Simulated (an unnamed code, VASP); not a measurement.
# CdTe in two plane-wave programs, part 3 of 3

Wanted: the spread between two codes on one cell, functional and k mesh.

VASP 6.6.1 and the unnamed code.

So far. Step 7 (Side by side): The forces differ by 10 meV/Å r.m.s., which is 5.4 % of the r.m.s. force of 0.19 eV/Å (both taken over all components). A gap on the mesh is an upper bound, since the band edges may lie between its points.

The database entry behind the starting cell differs from later determinations by our own check (an axis about 1.1 % short against later determinations), so it need not match the best structure at ambient conditions.

## Step 8: unnamed code: single point, PBE with D3(BJ)

Level of this step: the unnamed code beside VASP: Kohn-Sham DFT, plane waves, PBE with D3(BJ) (unnamed code).

With cell and atoms fixed, the geometry can't cause a difference; cores, projectors, grids and the points listed under the comparison can.

File input.yaml:

```yaml
crystal:
  lattice:
    - [9.0651089348, 0.0, 0.0]
    - [0.0, 6.41, 0.0]
    - [0.0, 0.0, 26.6725544674]
  atoms:
    - { symbol: Cd, position: [0.25, 0.5, 0.31268096] }
    - { symbol: Cd, position: [0.75, 0.5, 0.31268096] }
    - { symbol: Cd, position: [0.5, 0.0693938534, 0.4119329204] }
    - { symbol: Cd, position: [0.0, 0.0693938534, 0.4119329204] }
    - { symbol: Cd, position: [0.75, 0.4883678222, 0.4702643885] }
    - { symbol: Cd, position: [0.25, 0.4883678222, 0.4702643885] }
    - { symbol: Te, position: [0.5, 0.25, 0.31268096] }
    - { symbol: Te, position: [0.0, 0.25, 0.31268096] }
    - { symbol: Te, position: [0.75, 0.7976953274, 0.3954483316] }
    - { symbol: Te, position: [0.25, 0.7976953274, 0.3954483316] }
    - { symbol: Te, position: [0.0, 0.2761664885, 0.5059770944] }
    - { symbol: Te, position: [0.5, 0.2761664885, 0.5059770944] }
hamiltonian:
  xc: pbe
  pseudopotentials: { kind: paw }
  dispersion: d3bj
kpoints:
  mp_grid: { grid: [2, 3, 1] }
scf:
  occupations: { method: gaussian, width: 0.05 }
  n_extra_bands: 7
efield:
  axis: 3
  dipole_correction: true
  ramp_width: 0.04
output:
  forces: true
  eigenvalues: true
  write_density: true
  write_potential: true
  elf: true
  volumetric_format: npy
```

Started as:

```
dft run input.yaml --threads 4 --pin off --max-ram 9216MiB --backend cpu --events-out ev --progress --plain --runs-dir out
```

Numbers of over 12 decimals in the logs are rounded to 6 here.

The log of the run:

```text
[...]
Crystal: 12 atoms, lattice volume = 1549.871 Å³
Basis set: ecut = 420 eV, 30295 PW (Γ), exchange–correlation on 128×90×360 points (8 copies of the dense FFT grid, shifted against one another)
Bands: 115, of which v1, the nominal top of the filled ones, is band 108 counted from 1 (107 counted from 0)
Symmetry: 4 space group operations
[...]
k-point 1: bands = [... 104 lower, -2.3425, -2.2512, -2.2095, -2.0009, -0.2021, 0.0147, 0.5700, 0.8104, ... 3 higher]
  k-point 2: bands = [... 104 lower, -2.4544, -2.4544, -2.3525, -2.3525, 0.1028, 0.1028, 0.9664, 0.9664, ... 3 higher]
  k-point 3: bands = [... 104 lower, -2.4477, -2.4477, -2.2997, -2.2997, 0.1722, 0.1722, 1.0458, 1.0458, ... 3 higher]
[key lines of the parts left out:]
SCF converged after 8 iterations
Free energy (F): -91412.464566 eV
Fermi energy:    -1.098384 eV
Dipole field:    D = -0.014863 V/Å  (p = -0.127303 e·Å, saw-weighted, corrected)
Work function:   Φ+ = 4.5641 eV   Φ− = 4.1677 eV
```

Elapsed: 28 s, on 4 threads of Arm Neoverse V1, shared host; peak memory 3.1 GiB; 89 s of CPU time.

## Step 9: VASP: single point, PBE with D3(BJ)

The same cell, functional, mesh and smearing now go to VASP, with its own data sets and cutoff.

File INCAR:

```
SYSTEM = CdTe
PREC = Normal
ENCUT = 300
EDIFF = 1E-05
NELM = 120
ISMEAR = 0
SIGMA = 0.05
LREAL = Auto
ALGO = Fast
GGA = PE
IVDW = 12
NBANDS = 66
LORBIT = 11
LWAVE = .FALSE.
LCHARG = .FALSE.
NCORE = 4
IDIPOL = 3
LDIPOL = .TRUE.
DIPOL = 0.5 0.5 0.401
```

File POSCAR:

```
CdTe
1.0
    9.0651089348      0.0000000000      0.0000000000
    0.0000000000      6.4100000000      0.0000000000
    0.0000000000      0.0000000000     26.6725544674
Cd Te
6 6
Direct
    0.2500000000      0.5000000000      0.3126809600
    0.7500000000      0.5000000000      0.3126809600
    0.5000000000      0.0693938534      0.4119329204
    0.0000000000      0.0693938534      0.4119329204
    0.7500000000      0.4883678222      0.4702643885
    0.2500000000      0.4883678222      0.4702643885
    0.5000000000      0.2500000000      0.3126809600
    0.0000000000      0.2500000000      0.3126809600
    0.7500000000      0.7976953274      0.3954483316
    0.2500000000      0.7976953274      0.3954483316
    0.0000000000      0.2761664885      0.5059770944
    0.5000000000      0.2761664885      0.5059770944
```

File KPOINTS:

```
Automatic mesh
0
Gamma
2 3 1
0 0 0
```

PAW data sets: Cd and Te (PBE family, release 64).

Started as:

```
mpirun -np 4 vasp_std
```

The log of the run:

```text
[... set-up lines as in an earlier step ...]
 entering main loop
       N       E                     dE             d eps       ncg     rms          rms(c)
[... 20 cycles as in an earlier step ...]
   1 F= -.29280161E+02 E0= -.29280161E+02  d E =-.105569E-11
```

Hardware: 4 MPI ranks of Intel Xeon 6975P-C (Granite Rapids), shared host.

Parts of OUTCAR (step 9):

```text
 Edisp (eV)   -2.68545

  Total      -0.62431    -3.91524    -3.58560     0.00000     0.10367     0.00000
  in kB      -0.64537    -4.04737    -3.70661     0.00000     0.10717     0.00000
  external pressure =       -2.80 kB  Pullay stress =        0.00 kB

 POSITION                                       TOTAL-FORCE (eV/Angst)
 -----------------------------------------------------------------------------------
      2.26628      3.20500      8.34000         0.000000     -0.095694      0.719725
      6.79883      3.20500      8.34000         0.000000     -0.095694      0.719725
      4.53255      0.44481     10.98730         0.000000      0.007006     -0.006029
      0.00000      0.44481     10.98730        -0.000000      0.007006     -0.006029
      6.79883      3.13044     12.54315         0.000000     -0.039225     -0.098262
      2.26628      3.13044     12.54315         0.000000     -0.039225     -0.098262
      4.53255      1.60250      8.34000         0.000000      0.092194     -0.357527
      0.00000      1.60250      8.34000         0.000000      0.092194     -0.357527
      6.79883      5.11323     10.54762         0.000000     -0.001287      0.016604
      2.26628      5.11323     10.54762         0.000000     -0.001287      0.016604
      0.00000      1.77023     13.49570         0.000000      0.037006     -0.274511
      4.53255      1.77023     13.49570         0.000000      0.037006     -0.274511
 -----------------------------------------------------------------------------------
    total drift:                               -0.000000     -0.035507     -0.033439

  FREE ENERGIE OF THE ION-ELECTRON SYSTEM (eV)
  ---------------------------------------------------
  free  energy   TOTEN  =       -29.2801608277 eV

  energy  without entropy=      -29.2801608277  energy(sigma->0) =      -29.28016083

[... 2 parts as in an earlier step ...]

[... 1 further part left out ...]
[key lines of the parts left out:]
E-fermi :  -2.7507
```

## Step 10: Comparison

Compared:

| quantity | unnamed code | VASP | difference |
| --- | --- | --- | --- |
| gap on the k mesh (eV) | 1.087 | 1.074 | +0.013 |

Forces on 7 of the 12 atoms, those with the largest forces and the largest differences (eV/Å; atoms numbered as in POSCAR):

| atom | unnamed code x, y, z | VASP x, y, z |
| --- | --- | --- |
| Cd1 | 0.000, -0.112, 0.724 | 0.000, -0.096, 0.720 |
| Cd2 | 0.000, -0.112, 0.724 | 0.000, -0.096, 0.720 |
| Cd5 | 0.000, -0.040, -0.094 | 0.000, -0.039, -0.098 |
| Te7 | 0.000, 0.109, -0.340 | 0.000, 0.092, -0.358 |
| Te8 | 0.000, 0.109, -0.340 | 0.000, 0.092, -0.358 |
| Te11 | 0.000, 0.054, -0.300 | 0.000, 0.037, -0.275 |
| Te12 | 0.000, 0.054, -0.300 | 0.000, 0.037, -0.275 |

The forces differ by 10 meV/Å r.m.s., which is 5.1 % of the r.m.s. force of 0.20 eV/Å (both taken over all components). A gap on the mesh is an upper bound, since the band edges may lie between its points.

## Step 11: Outcome

```json
{"r.m.s. force difference (single point, revPBE)": "10 meV/Å", "r.m.s. force difference (single point, PBE)": "10 meV/Å", "r.m.s. force difference (single point, PBE with D3(BJ))": "5.1 % of the r.m.s. force"}
```

The r.m.s. force difference is 5.1 % of the r.m.s. force (single point, PBE with D3(BJ)), beyond the 3 % picked in this series as the mark of a large difference. Such differences can come from data sets, numerical settings and the points named under the comparisons, not from the functional's error against experiment.

[Lines on the potential files, build, host, timing and source positions are cut from VASP's logs without a mark.]

[Logs are printed without paths, hosts, clocks, repeated set-up lines and the standing remarks that a program may print on its own settings, such as how far it seeks lower states.]

[Hosts, paths, dates, database ids (printed as entryN), source tags and the programs' standing remarks are cut or masked in the printed files.]
